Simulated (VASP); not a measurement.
# YbAl3 (Pm-3m) in VASP: further runs

Aim: see how the results for YbAl3 move with the level of theory and the settings. Levels: PBEsol, BLYP, LDA. Tasks: single point.

All numbers are computed with VASP 6.6.1; they aren't measurements. Logs are shortened: lines on timing, memory, paths and dates and some standing lists are left out, and cuts for length are marked.

**1. The cell of the first run**

It takes space group Pm-3m (No. 221, cubic). Conventional cell: a = 4.292 Å, b = 4.292 Å, c = 4.292 Å, α = 90.00°, β = 90.00°, γ = 90.00°. Yb (site symmetry m-3m) has 12 Al at 3.03 Å within 4.0 Å. Within 4.0 Å of Al (site symmetry 4/mmm) lie 4 Yb at 3.03 Å and 8 Al at 3.03 Å.

**2. Single point, PBEsol**

INCAR reads:

```
SYSTEM = YbAl3
ALGO     = Normal         ! electronic algorithm
EDIFF    = 1E-6           ! SCF threshold, eV
ENCUT    = 520            ! plane-wave cutoff, eV
GGA      = PS             ! functional
ISIF     = 2              ! what is computed and relaxed
ISMEAR   = 1              ! smearing method
LASPH    = .True.         ! aspherical terms in the spheres
LCHARG   = .False.        ! write CHGCAR
LREAL    = .False.        ! projectors in reciprocal space
LWAVE    = .False.        ! write WAVECAR
NBANDS   = 24             ! bands
NELM     = 60             ! most SCF steps
PREC     = Accurate       ! precision mode
SIGMA    = 0.15           ! smearing width, eV
```

KPOINTS reads:

```
k-points
0
Gamma
  6 6 6
  0 0 0
```

POSCAR reads:

```
YbAl3
1.0
    4.2921000000      0.0000000000      0.0000000000
    0.0000000000      4.2921000000      0.0000000000
    0.0000000000      0.0000000000      4.2921000000
Yb Al
1 3
Direct
    0.0000000000      0.0000000000      0.0000000000
    0.0000000000      0.5000000000      0.5000000000
    0.5000000000      0.5000000000      0.0000000000
    0.5000000000      0.0000000000      0.5000000000
```

Potentials or basis: VASP PAW PBE potentials, release 64 (Yb, Al).

Launch:

```
> cat potpaw_PBE.64/Yb/POTCAR potpaw_PBE.64/Al/POTCAR > POTCAR
> mpirun -np 1 vasp_std > vasp.out
```

OUTCAR:

```text
SYSTEM = YbAl3
   EDIFF = 1E-6
   ENCUT = 520
   GGA = PS
   ISIF = 2
   ISMEAR = 1
   LASPH = .True.
   LREAL = .False.
   NELM = 60
   PREC = Accurate

 ion  position               nearest neighbor table
   1  0.000  0.000  0.000-   2 3.03   3 3.03   4 3.03   2 3.03   4 3.03   2 3.03   3 3.03   2 3.03
                             3 3.03   4 3.03   4 3.03   3 3.03
   2  0.000  0.500  0.500-   1 3.03   3 3.03   4 3.03   1 3.03   3 3.03   1 3.03   4 3.03   1 3.03
                             3 3.03   4 3.03   3 3.03   4 3.03
   3  0.500  0.500  0.000-   1 3.03   2 3.03   4 3.03   2 3.03   4 3.03   1 3.03   4 3.03   4 3.03
                             1 3.03   2 3.03   2 3.03   1 3.03
   4  0.500  0.000  0.500-   1 3.03   2 3.03   3 3.03   1 3.03   3 3.03   2 3.03   3 3.03   3 3.03
                             1 3.03   2 3.03   1 3.03   2 3.03

  LATTYP: Found a simple cubic cell.
 ALAT       =     4.2921000000

  Lattice vectors:

 A1 = (   4.2921000000,   0.0000000000,   0.0000000000)
 A2 = (   0.0000000000,   4.2921000000,   0.0000000000)
 A3 = (   0.0000000000,   0.0000000000,   4.2921000000)

Analysis of symmetry for initial positions (statically):
=====================================================================
 Subroutine PRICEL returns:
 Original cell was already a primitive cell.

 Routine SETGRP: Setting up the symmetry group for a
 simple cubic supercell.

 Subroutine GETGRP returns: Found 48 space group operations
 (whereof 48 operations were pure point group operations)
 out of a pool of 48 trial point group operations.

The static configuration has the point symmetry O_h .

Analysis of symmetry for dynamics (positions and initial velocities):
=====================================================================
 Subroutine PRICEL returns:
 Original cell was already a primitive cell.

 Routine SETGRP: Setting up the symmetry group for a
 simple cubic supercell.

 Subroutine GETGRP returns: Found 48 space group operations
 (whereof 48 operations were pure point group operations)
 out of a pool of 48 trial point group operations.

The dynamic configuration has the point symmetry O_h .

 Subroutine INISYM returns: Found 48 space group operations
 (whereof 48 operations are pure point group operations),
 and found     1 'primitive' translations

----------------------------------------------------------------------------------------

                                     Primitive cell

  volume of cell :      79.0696

  direct lattice vectors                    reciprocal lattice vectors
     4.292100000  0.000000000  0.000000000     0.232986184  0.000000000  0.000000000
     0.000000000  4.292100000  0.000000000     0.000000000  0.232986184  0.000000000
     0.000000000  0.000000000  4.292100000     0.000000000  0.000000000  0.232986184

  length of vectors
     4.292100000  4.292100000  4.292100000     0.232986184  0.232986184  0.232986184

  position of ions in fractional coordinates (direct lattice)
     0.000000000  0.000000000  0.000000000
     0.000000000  0.500000000  0.500000000
     0.500000000  0.500000000  0.000000000
     0.500000000  0.000000000  0.500000000

  ion indices of the primitive-cell ions
   primitive index   ion index
                 1           1
                 2           2
                 3           3
                 4           4

----------------------------------------------------------------------------------------

 KPOINTS: k-points

Automatic generation of k-mesh.
 Grid dimensions read from file:
 generate k-points for:    6    6    6

 Generating k-lattice:

  Cartesian coordinates                     Fractional coordinates (reciprocal lattice)
     0.038831031  0.000000000  0.000000000     0.166666667  0.000000000  0.000000000
     0.000000000  0.038831031  0.000000000     0.000000000  0.166666667  0.000000000
     0.000000000  0.000000000  0.038831031     0.000000000  0.000000000  0.166666667

  Length of vectors
     0.038831031  0.038831031  0.038831031

  Shift w.r.t. Gamma in fractional coordinates (k-lattice)
     0.000000000  0.000000000  0.000000000

 Subroutine IBZKPT returns following result:
 ===========================================

 Found     20 irreducible k-points:

 Following reciprocal coordinates:
            Coordinates               Weight
  0.000000  0.000000  0.000000      1.000000
  0.166667  0.000000  0.000000      6.000000
  0.333333  0.000000  0.000000      6.000000
  0.500000  0.000000  0.000000      3.000000
  0.166667  0.166667  0.000000     12.000000
  0.333333  0.166667  0.000000     24.000000
[... 12 lines left out ...]
  0.500000  0.500000  0.333333      6.000000
  0.500000  0.500000  0.500000      1.000000
   k-points           NKPTS =     20   k-points in BZ     NKDIM =     20   number of bands    NBANDS=     24
   number of dos      NEDOS =    301   number of ions     NIONS =      4
   total plane-waves  NPLWV =  32768
   dimension x,y,z NGX =    32 NGY =   32 NGZ =   32
   dimension x,y,z NGXF=    64 NGYF=   64 NGZF=   64
   ions per type =               1   3
   NGX,Y,Z   is equivalent  to a cutoff of  12.39, 12.39, 12.39 a.u.
   NGXF,Y,Z  is equivalent  to a cutoff of  24.79, 24.79, 24.79 a.u.
 SYSTEM =  YbAl3
   PREC   = accura    normal or accurate (medium, high low for compatibility)
   ISTART =      0    job   : 0-new  1-cont  2-samecut
   ICHARG =      2    charge: 1-file 2-atom 10-const
   ISPIN  =      1    spin polarized calculation?
   LNONCOLLINEAR =      F non collinear calculations
   LSORBIT =      F    spin-orbit coupling
   LASPH  =      T    aspherical Exc in radial PAW
   ENCUT  =  520.0 eV  38.22 Ry    6.18 a.u.   7.98  7.98  7.98*2*pi/ulx,y,z
   NELM   =     60;   NELMIN=  2; NELMDL= -5     # of ELM steps
   EDIFF  = 0.1E-05   stopping-criterion for ELM
   LREAL  =      F    real-space projection
   EDIFFG = 0.1E-04   stopping-criterion for IOM
   NSW    =      0    number of steps for IOM
   IBRION =     -1    ionic relax: 0-MD 1-quasi-New 2-CG
   NFREE  =      0    steps in history (QN), initial steepest desc. (CG)
   ISIF   =      2    stress and relaxation
   ISYM   =      2    0-nonsym 1-usesym 2-fastsym
   POTIM  = 0.5000    time-step for ionic-motion
   TEBEG  =    0.0;   TEEND  =   0.0 temperature during run
   PSTRESS=    0.0 pullay stress
   NELECT =      33.0000    total number of electrons
   NUPDOWN=      -1.0000    fix difference up-down
   EMIN   =  10.00;   EMAX   =-10.00  energy-range for DOS
   EFERMI =   0.00;   METHOD = LEGACY
   ISMEAR =     1;   SIGMA  =   0.15  broadening in eV -4-tet -1-fermi 0-gaus
   EFERMI_NEDOS =   21; number of points for ismear=-14 and -15
   IALGO  =     38    algorithm
   IMIX   =      4    mixing-type and parameters
     AMIX     =   0.40;   BMIX     =  1.00
     AMIX_MAG =   1.60;   BMIX_MAG =  1.00
  volume/ion in A,a.u.               =      19.77       133.40
  Fermi-wavevector in a.u.,A,eV,Ry     =   1.223422  2.311932 20.364678  1.496762
  Thomas-Fermi vector in A             =   2.358534
   LORBIT       =      0    0 simple, 1 ext, 2 COOP (PROOUT), +10 PAW based schemes
   GGA     = PS    functional components
   LHFCALC =     F    Hartree Fock is set to
   AEXX    =    0.0000 exact exchange contribution
   IVDW    =     0    specifies the selected vdW correction
   LEPSILON=     F    determine dielectric tensor
   LRPA    =     F    only Hartree local field effects (RPA)
 non-spin polarized calculation
 Methfessel and Paxton  Order N= 1 SIGMA  =   0.15
  energy-cutoff  :      520.00
  volume of cell :       79.07
 maximum number of plane-waves:      2176
 NGX is ok and might be reduce to    32
   NGX = 15   NGY = 15   NGZ = 15

 number of electron      33.0000022 magnetization

 Free energy of the ion-electron system (eV)
  ---------------------------------------------------
  ext. energy  EPLUGINS =         0.00000000
  ---------------------------------------------------
  free energy    TOTEN  =       -17.61393899 eV

  energy without entropy =      -17.67532909  energy(sigma->0) =      -17.63440236

 E-fermi :   5.1550     XC(G=0): -10.3869

 val. band max:        5.1504258872   @ k =   0.3333   0.3333   0.1667
 cond. band min:       5.1666923344   @ k =   0.3333   0.3333   0.3333
 fundamental gap:      0.0162664472
 Fermi energy:         5.1550263384

 k-point     1 :       0.0000    0.0000    0.0000
  band No.  band energies     occupation
      1     -45.8331      2.00000
      2     -18.1345      2.00000
      3     -18.1345      2.00000
      4     -18.1345      2.00000
      5      -3.8012      2.00000
      6       2.9493      2.00000
[... 16 lines left out ...]
     23      10.1609      0.00000
     24      10.1609      0.00000

 k-point     2 :       0.1667    0.0000    0.0000
  band No.  band energies     occupation
      1     -45.8329      2.00000
      2     -18.1495      2.00000
      3     -18.1332      2.00000
      4     -18.1332      2.00000
      5      -3.5472      2.00000
      6       1.6759      2.00000
[... 16 lines left out ...]
     23      11.1935      0.00000
     24      11.1936      0.00000

 k-point     3 :       0.3333    0.0000    0.0000
  band No.  band energies     occupation
      1     -45.8325      2.00000
      2     -18.1793      2.00000
      3     -18.1307      2.00000
      4     -18.1307      2.00000
      5      -2.8124      2.00000
      6      -0.0610      2.00000
[... 16 lines left out ...]
     23      10.3603      0.00000
     24      11.1380      0.00000
[... 406 lines left out ...]
 k-point    19 :       0.5000    0.5000    0.3333
  band No.  band energies     occupation
      1     -45.8311      2.00000
      2     -18.1790      2.00000
      3     -18.1790      2.00000
      4     -18.1639      2.00000
      5       0.0644      2.00000
      6       0.7161      2.00000
[... 16 lines left out ...]
     23      11.5528      0.00000
     24      11.6074      0.00000

 k-point    20 :       0.5000    0.5000    0.5000
  band No.  band energies     occupation
      1     -45.8309      2.00000
      2     -18.1770      2.00000
      3     -18.1770      2.00000
      4     -18.1770      2.00000
      5       0.8357      2.00000
      6       0.8357      2.00000
[... 16 lines left out ...]
     23      12.1152      0.00000
     24      12.1152      0.00000

------------------------ aborting loop because EDIFF is reached ----------------------------------------

  FORCE on cell =-STRESS in cart. coord.  units (eV):
  Direction    XX          YY          ZZ          XY          YZ          ZX
  --------------------------------------------------------------------------------------
  -------------------------------------------------------------------------------------
  Total       -2.6985034     -2.6985034     -2.6985034     -0.0000000     -0.0000000      0.0000000
  in kB      -54.6794392    -54.6794392    -54.6794392     -0.0000000     -0.0000000      0.0000000
  external PRESSURE =     -54.6794392 kB  Pullay stress =       0.0000000 kB

 VOLUME and BASIS-vectors are now :
 -----------------------------------------------------------------------------
  energy-cutoff  :      520.00
  volume of cell :       79.07
      direct lattice vectors                 reciprocal lattice vectors
     4.292100000  0.000000000  0.000000000     0.232986184  0.000000000  0.000000000
     0.000000000  4.292100000  0.000000000     0.000000000  0.232986184  0.000000000
     0.000000000  0.000000000  4.292100000     0.000000000  0.000000000  0.232986184

 POSITION                                       TOTAL-FORCE (eV/Angst)
 -----------------------------------------------------------------------------------
      0.00000      0.00000      0.00000         0.000000      0.000000      0.000000
      0.00000      2.14605      2.14605         0.000000      0.000000      0.000000
      2.14605      2.14605      0.00000         0.000000      0.000000      0.000000
      2.14605      0.00000      2.14605         0.000000      0.000000      0.000000
 -----------------------------------------------------------------------------------
    total drift:                                0.000000      0.000000      0.000000

  FREE ENERGIE OF THE ION-ELECTRON SYSTEM (eV)
  ---------------------------------------------------
  free  energy   TOTEN  =       -17.6139389886 eV

  energy  without entropy=      -17.6753290948  energy(sigma->0) =      -17.63440236
```

Wall time 2.2 min (1 thread of AMD EPYC 7R13, shared host); peak memory 0.18 GiB.

What came out:

| Item | Value |
| --- | --- |
| Free energy | -17.6139 eV |
| Pressure | -5.5 GPa |
| Band gap on the k mesh | zero (an odd number of electrons rules out a gap without spin polarisation) |

Caveat: the cell stands under tension; the PAW data sets were made with another functional, which shifts forces and pressure a little; spin-orbit coupling is left out, which moves the levels of the heavy elements.

(Continued in part 2 of 2.)

The gap in the log of VASP goes by the Fermi energy; the results here count the filled bands.